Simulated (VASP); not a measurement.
# Li3Cu (I4/mmm) in VASP: further runs, part 2 of 2

VASP 6.6.1.

### Step 4. Single point, PBEsol

The input, INCAR:

```
PREC = Accurate ; ENCUT = 520
EDIFF = 1E-7 ; ISMEAR = 1
SIGMA = 0.1 ; LREAL = F
LASPH = T ; NELM = 100
ALGO = Normal ; ISIF = 2
LWAVE = F ; LCHARG = F
GGA = PS ; NBANDS = 18
```

The input, KPOINTS:

```
Automatic mesh
0
Gamma
  8 8 8
```

The input, POSCAR:

```
Li3Cu
1.0
    4.5926070000      0.0000000000      0.0000000000
    1.0268251435      4.4763455163      0.0000000000
   -2.8097164603     -2.2381730677      2.8614880374
Li Cu
3 1
Direct
    0.7500000000      0.2500000000      0.5000000000
    0.2500000000      0.7500000000      0.5000000000
    0.5000000000      0.5000000000      0.0000000000
    0.0000000000      0.0000000000      0.0000000000
```

Potentials or basis: VASP PAW PBE potentials, release 64 (Li_sv, Cu).

On the command line:

```sh
$ cat potpaw_PBE.64/Li_sv/POTCAR potpaw_PBE.64/Cu/POTCAR > POTCAR
$ mpirun -np 1 vasp_std > vasp.out
```

OUTCAR:

```text
PREC = Accurate
   ENCUT = 520
   EDIFF = 1E-7
   ISMEAR = 1
   LREAL = F
   LASPH = T
   NELM = 100
   ISIF = 2
   GGA = PS

 ion  position               nearest neighbor table
   1  0.750  0.250  0.500-
   2  0.250  0.750  0.500-
   3  0.500  0.500  0.000-
   4  0.000  0.000  0.000-

  LATTYP: Found a body centered tetragonal cell.
 ALAT       =     4.0467556320
 C/A-ratio  =     1.7753495541

  Lattice vectors:

 A1 = (   4.5926070000,   0.0000000000,   0.0000000000)
 A2 = (   1.0268251435,   4.4763455163,   0.0000000000)
 A3 = (  -2.8097164603,  -2.2381730677,   2.8614880374)

Analysis of symmetry for initial positions (statically):
=====================================================================
 Subroutine PRICEL returns:
 Original cell was already a primitive cell.

 Routine SETGRP: Setting up the symmetry group for a
 body centered tetragonal supercell.

 Subroutine GETGRP returns: Found 16 space group operations
 (whereof 16 operations were pure point group operations)
 out of a pool of 16 trial point group operations.

The static configuration has the point symmetry D_4h.

Analysis of symmetry for dynamics (positions and initial velocities):
=====================================================================
 Subroutine PRICEL returns:
 Original cell was already a primitive cell.

 Routine SETGRP: Setting up the symmetry group for a
 body centered tetragonal supercell.

 Subroutine GETGRP returns: Found 16 space group operations
 (whereof 16 operations were pure point group operations)
 out of a pool of 16 trial point group operations.

The dynamic configuration has the point symmetry D_4h.

 Subroutine INISYM returns: Found 16 space group operations
 (whereof 16 operations are pure point group operations),
 and found     1 'primitive' translations

----------------------------------------------------------------------------------------

                                     Primitive cell

  volume of cell :      58.8267

  direct lattice vectors                    reciprocal lattice vectors
     4.592607000  0.000000000  0.000000000     0.217741252 -0.049947483  0.174734286
     1.026825143  4.476345516  0.000000000     0.000000000  0.223396518  0.174734286
    -2.809716460 -2.238173068  2.861488037     0.000000000  0.000000000  0.349468524

  length of vectors
     4.592607000  4.592607000  4.592607000     0.283616069  0.283616069  0.349468524

  position of ions in fractional coordinates (direct lattice)
     0.750000000  0.250000000  0.500000000
     0.250000000  0.750000000  0.500000000
     0.500000000  0.500000000  0.000000000
     0.000000000  0.000000000  0.000000000

  ion indices of the primitive-cell ions
   primitive index   ion index
                 1           1
                 2           2
                 3           3
                 4           4

----------------------------------------------------------------------------------------

 KPOINTS: Automatic mesh

Automatic generation of k-mesh.
 Grid dimensions read from file:
 generate k-points for:    8    8    8

 Generating k-lattice:

  Cartesian coordinates                     Fractional coordinates (reciprocal lattice)
     0.027217657 -0.006243435  0.021841786     0.125000000  0.000000000  0.000000000
     0.000000000  0.027924565  0.021841786     0.000000000  0.125000000  0.000000000
     0.000000000  0.000000000  0.043683565     0.000000000  0.000000000  0.125000000

  Length of vectors
     0.035452009  0.035452009  0.043683565

  Shift w.r.t. Gamma in fractional coordinates (k-lattice)
     0.000000000  0.000000000  0.000000000

 Subroutine IBZKPT returns following result:
 ===========================================

 Found     59 irreducible k-points:

 Following reciprocal coordinates:
            Coordinates               Weight
  0.000000  0.000000  0.000000      1.000000
  0.125000  0.000000 -0.000000      8.000000
  0.250000  0.000000 -0.000000      8.000000
  0.375000  0.000000  0.000000      8.000000
  0.500000  0.000000 -0.000000      4.000000
  0.125000  0.125000  0.000000      8.000000
[... 16 lines left out ...]
  0.250000  0.125000  0.125000     16.000000
  0.375000  0.125000  0.125000      8.000000
 [... further k-points ...]
   k-points           NKPTS =     59   k-points in BZ     NKDIM =     59   number of bands    NBANDS=     18
   number of dos      NEDOS =    301   number of ions     NIONS =      4
   total plane-waves  NPLWV =  46656
   dimension x,y,z NGX =    36 NGY =   36 NGZ =   36
   dimension x,y,z NGXF=    72 NGYF=   72 NGZF=   72
   ions per type =               3   1
   NGX,Y,Z   is equivalent  to a cutoff of  13.03, 13.03, 13.03 a.u.
   NGXF,Y,Z  is equivalent  to a cutoff of  26.06, 26.06, 26.06 a.u.
 SYSTEM =  unknown system
   PREC   = accura    normal or accurate (medium, high low for compatibility)
   ISTART =      0    job   : 0-new  1-cont  2-samecut
   ICHARG =      2    charge: 1-file 2-atom 10-const
   ISPIN  =      1    spin polarized calculation?
   LNONCOLLINEAR =      F non collinear calculations
   LSORBIT =      F    spin-orbit coupling
   LASPH  =      T    aspherical Exc in radial PAW
   ENCUT  =  520.0 eV  38.22 Ry    6.18 a.u.   8.54  8.54  8.54*2*pi/ulx,y,z
   NELM   =    100;   NELMIN=  2; NELMDL= -5     # of ELM steps
   EDIFF  = 0.1E-06   stopping-criterion for ELM
   LREAL  =      F    real-space projection
   EDIFFG = 0.1E-05   stopping-criterion for IOM
   NSW    =      0    number of steps for IOM
   IBRION =     -1    ionic relax: 0-MD 1-quasi-New 2-CG
   NFREE  =      0    steps in history (QN), initial steepest desc. (CG)
   ISIF   =      2    stress and relaxation
   ISYM   =      2    0-nonsym 1-usesym 2-fastsym
   POTIM  = 0.5000    time-step for ionic-motion
   TEBEG  =    0.0;   TEEND  =   0.0 temperature during run
   PSTRESS=    0.0 pullay stress
   NELECT =      20.0000    total number of electrons
   NUPDOWN=      -1.0000    fix difference up-down
   EMIN   =  10.00;   EMAX   =-10.00  energy-range for DOS
   EFERMI =   0.00;   METHOD = LEGACY
   ISMEAR =     1;   SIGMA  =   0.10  broadening in eV -4-tet -1-fermi 0-gaus
   EFERMI_NEDOS =   21; number of points for ismear=-14 and -15
   IALGO  =     38    algorithm
   IMIX   =      4    mixing-type and parameters
     AMIX     =   0.40;   BMIX     =  1.00
     AMIX_MAG =   1.60;   BMIX_MAG =  1.00
  volume/ion in A,a.u.               =      14.71        99.25
  Fermi-wavevector in a.u.,A,eV,Ry     =   1.142597  2.159196 17.762797  1.305529
  Thomas-Fermi vector in A             =   2.279295
   LORBIT       =      0    0 simple, 1 ext, 2 COOP (PROOUT), +10 PAW based schemes
   GGA     = PS    functional components
   LHFCALC =     F    Hartree Fock is set to
   AEXX    =    0.0000 exact exchange contribution
   IVDW    =     0    specifies the selected vdW correction
   LEPSILON=     F    determine dielectric tensor
   LRPA    =     F    only Hartree local field effects (RPA)
 non-spin polarized calculation
 Methfessel and Paxton  Order N= 1 SIGMA  =   0.10
  energy-cutoff  :      520.00
  volume of cell :       58.83
 maximum number of plane-waves:      1621
 NGX is ok and might be reduce to    36
   NGX = 17   NGY = 17   NGZ = 17

 number of electron      20.0000010 magnetization

 Free energy of the ion-electron system (eV)
  ---------------------------------------------------
  ext. energy  EPLUGINS =         0.00000000
  ---------------------------------------------------
  free energy    TOTEN  =       -10.00245915 eV

  energy without entropy =      -10.00209765  energy(sigma->0) =      -10.00233865

 E-fermi :   2.4624     XC(G=0):  -8.8070

 val. band max:        2.4617857945   @ k =   0.2500   0.2500   0.0000
 cond. band min:       2.4637173140   @ k =   0.5000   0.3750  -0.0000
 fundamental gap:      0.0019315196
 Fermi energy:         2.4624494820

 k-point     1 :       0.0000    0.0000    0.0000
  band No.  band energies     occupation
      1     -43.0409      2.00000
      2     -42.7411      2.00000
      3     -42.7156      2.00000
      4      -2.7265      2.00000
      5      -0.2607      2.00000
      6      -0.1736      2.00000
[... 10 lines left out ...]
     17       9.5090      0.00000
     18      11.7688      0.00000
[... 463 lines left out ...]
 k-point    24 :       0.3750    0.1250    0.1250
  band No.  band energies     occupation
      1     -43.0369      2.00000
      2     -42.7298      2.00000
      3     -42.7293      2.00000
      4      -0.7741      2.00000
      5      -0.2661      2.00000
      6      -0.1717      2.00000
[... 10 lines left out ...]
     17      13.1769      0.00000
     18      13.2511      0.00000

 [... further k-points ...]
[... 5 lines left out ...]
  --------------------------------------------------------------------------------------
  -------------------------------------------------------------------------------------
  Total       -0.0184738     -0.0117865     -0.0001752     -0.0145763      0.0000000      0.0000000
  in kB       -0.5031436     -0.3210113     -0.0047725     -0.3969941      0.0000000      0.0000000
  external PRESSURE =      -0.2763091 kB  Pullay stress =       0.0000000 kB

 VOLUME and BASIS-vectors are now :
 -----------------------------------------------------------------------------
  energy-cutoff  :      520.00
  volume of cell :       58.83
      direct lattice vectors                 reciprocal lattice vectors
     4.592607000  0.000000000  0.000000000     0.217741252 -0.049947483  0.174734286
     1.026825143  4.476345516  0.000000000     0.000000000  0.223396518  0.174734286
    -2.809716460 -2.238173068  2.861488037     0.000000000  0.000000000  0.349468524

 POSITION                                       TOTAL-FORCE (eV/Angst)
 -----------------------------------------------------------------------------------
      2.29630     -0.00000      1.43074        -0.000000      0.000000     -0.000000
      0.51341      2.23817      1.43074         0.000000     -0.000000      0.000000
      2.80972      2.23817      0.00000         0.000000     -0.000000      0.000000
      0.00000      0.00000      0.00000         0.000000     -0.000000      0.000000
 -----------------------------------------------------------------------------------
    total drift:                                0.000000      0.000000      0.000000

  FREE ENERGIE OF THE ION-ELECTRON SYSTEM (eV)
  ---------------------------------------------------
  free  energy   TOTEN  =       -10.0024591522 eV

  energy  without entropy=      -10.0020976535  energy(sigma->0) =      -10.00233865
```

Wall time 3.5 min (1 thread of AMD EPYC 7R43 (Zen 3), shared host); peak memory 0.18 GiB.

What came out:

```yaml
Free_energy: -10.0025 eV
Band_gap_on_the_k_mesh: none (metal or under the smearing width)
```

Levels at points of the mesh, in eV from the Fermi level:
| k point | band 8 | band 9 | band 10 | band 11 | band 12 | band 13 |
| --- | --- | --- | --- | --- | --- | --- |
| (0.00, 0.00, 0.00) | -2.56 | -2.46 | 3.24 | 4.04 | 4.04 | 4.74 |
| (0.50, 0.00, 0.00) | -2.46 | -2.27 | -1.95 | 2.02 | 2.62 | 4.17 |
| (0.50, 0.50, 0.00) | -2.37 | -1.73 | -0.87 | -0.22 | -0.14 | 3.08 |
| (0.50, 0.50, 0.50) | -2.44 | -2.33 | -1.96 | 1.14 | 1.14 | 4.75 |

Caveat: the cutoff is under 1.25 times the usual one of these potentials, so pressure, stress and relaxed cells hold a basis-set (Pulay) error; the PAW data sets were made with another functional, which shifts forces and pressure a little.

### Step 5. Single point, PBEsol

The input, INCAR:

```
SYSTEM = Li3Cu
PREC     = Accurate       ! precision mode
ENCUT    = 520            ! plane-wave cutoff, eV
EDIFF    = 1E-6           ! SCF threshold, eV
ISMEAR   = 1              ! smearing method
SIGMA    = 0.1            ! smearing width, eV
LREAL    = .FALSE.        ! projectors in reciprocal space
LASPH    = .TRUE.         ! aspherical terms in the spheres
NELM     = 100            ! most SCF steps
ALGO     = Normal         ! electronic algorithm
ISIF     = 2              ! what is computed and relaxed
LWAVE    = .FALSE.        ! write WAVECAR
LCHARG   = .FALSE.        ! write CHGCAR
GGA      = PS             ! functional
NBANDS   = 18             ! bands
```

The input, KPOINTS:

```
Automatic mesh
0
G
  10 10 10
  0 0 0
```

POSCAR is that of step 4.

On the command line:

```sh
$ cat potpaw_PBE.64/Li_sv/POTCAR potpaw_PBE.64/Cu/POTCAR > POTCAR
$ mpirun -np 1 vasp_std > vasp.out
```

Wall time 4.7 min (1 thread of AMD EPYC 7R43 (Zen 3), shared host); peak memory 0.22 GiB.

Results (log left out):

* Free energy: -10.0041 eV
* Band gap on the k mesh: none (metal or under the smearing width)

Levels at points of the mesh, in eV from the Fermi level:
```
           k point  band 8  band 9  band 10  band 11  band 12  band 13
(0.00, 0.00, 0.00)   -2.53   -2.42     3.27     4.09     4.09     4.77
(0.50, 0.00, 0.00)   -2.42   -2.23    -1.91     2.05     2.65     4.21
(0.50, 0.50, 0.00)   -2.33   -1.69    -0.83    -0.17    -0.11     3.11
(0.50, 0.50, 0.50)   -2.39   -2.30    -1.93     1.18     1.18     4.78
```

Caveat: the cutoff is under 1.25 times the usual one of these potentials, so pressure, stress and relaxed cells hold a basis-set (Pulay) error; the PAW data sets were made with another functional, which shifts forces and pressure a little.

### Step 6. Overview

| k mesh | mesh quality | gap on the mesh (eV) |
| --- | --- | --- |
| 5 × 5 × 5 | coarse | none |
| 6 × 6 × 6 | coarse | none |
| 8 × 8 × 8 | not flagged | none |
| 10 × 10 × 10 | not flagged | none |

Alike in all rows: task single point; level PBEsol; potentials or basis VASP PAW PBE potentials, release 64 (Li_sv, Cu); no spin polarisation; cell as given; cutoff (eV) 520; smearing methfessel-paxton 0.1 eV.

Caveats: some runs use coarse meshes; the cutoff is under 1.25 times the usual one of these potentials, so pressure, stress and relaxed cells hold a basis-set (Pulay) error; the PAW data sets were made with another functional, which shifts forces and pressure a little.

Absolute energies hang on the potentials; compare differences alone.
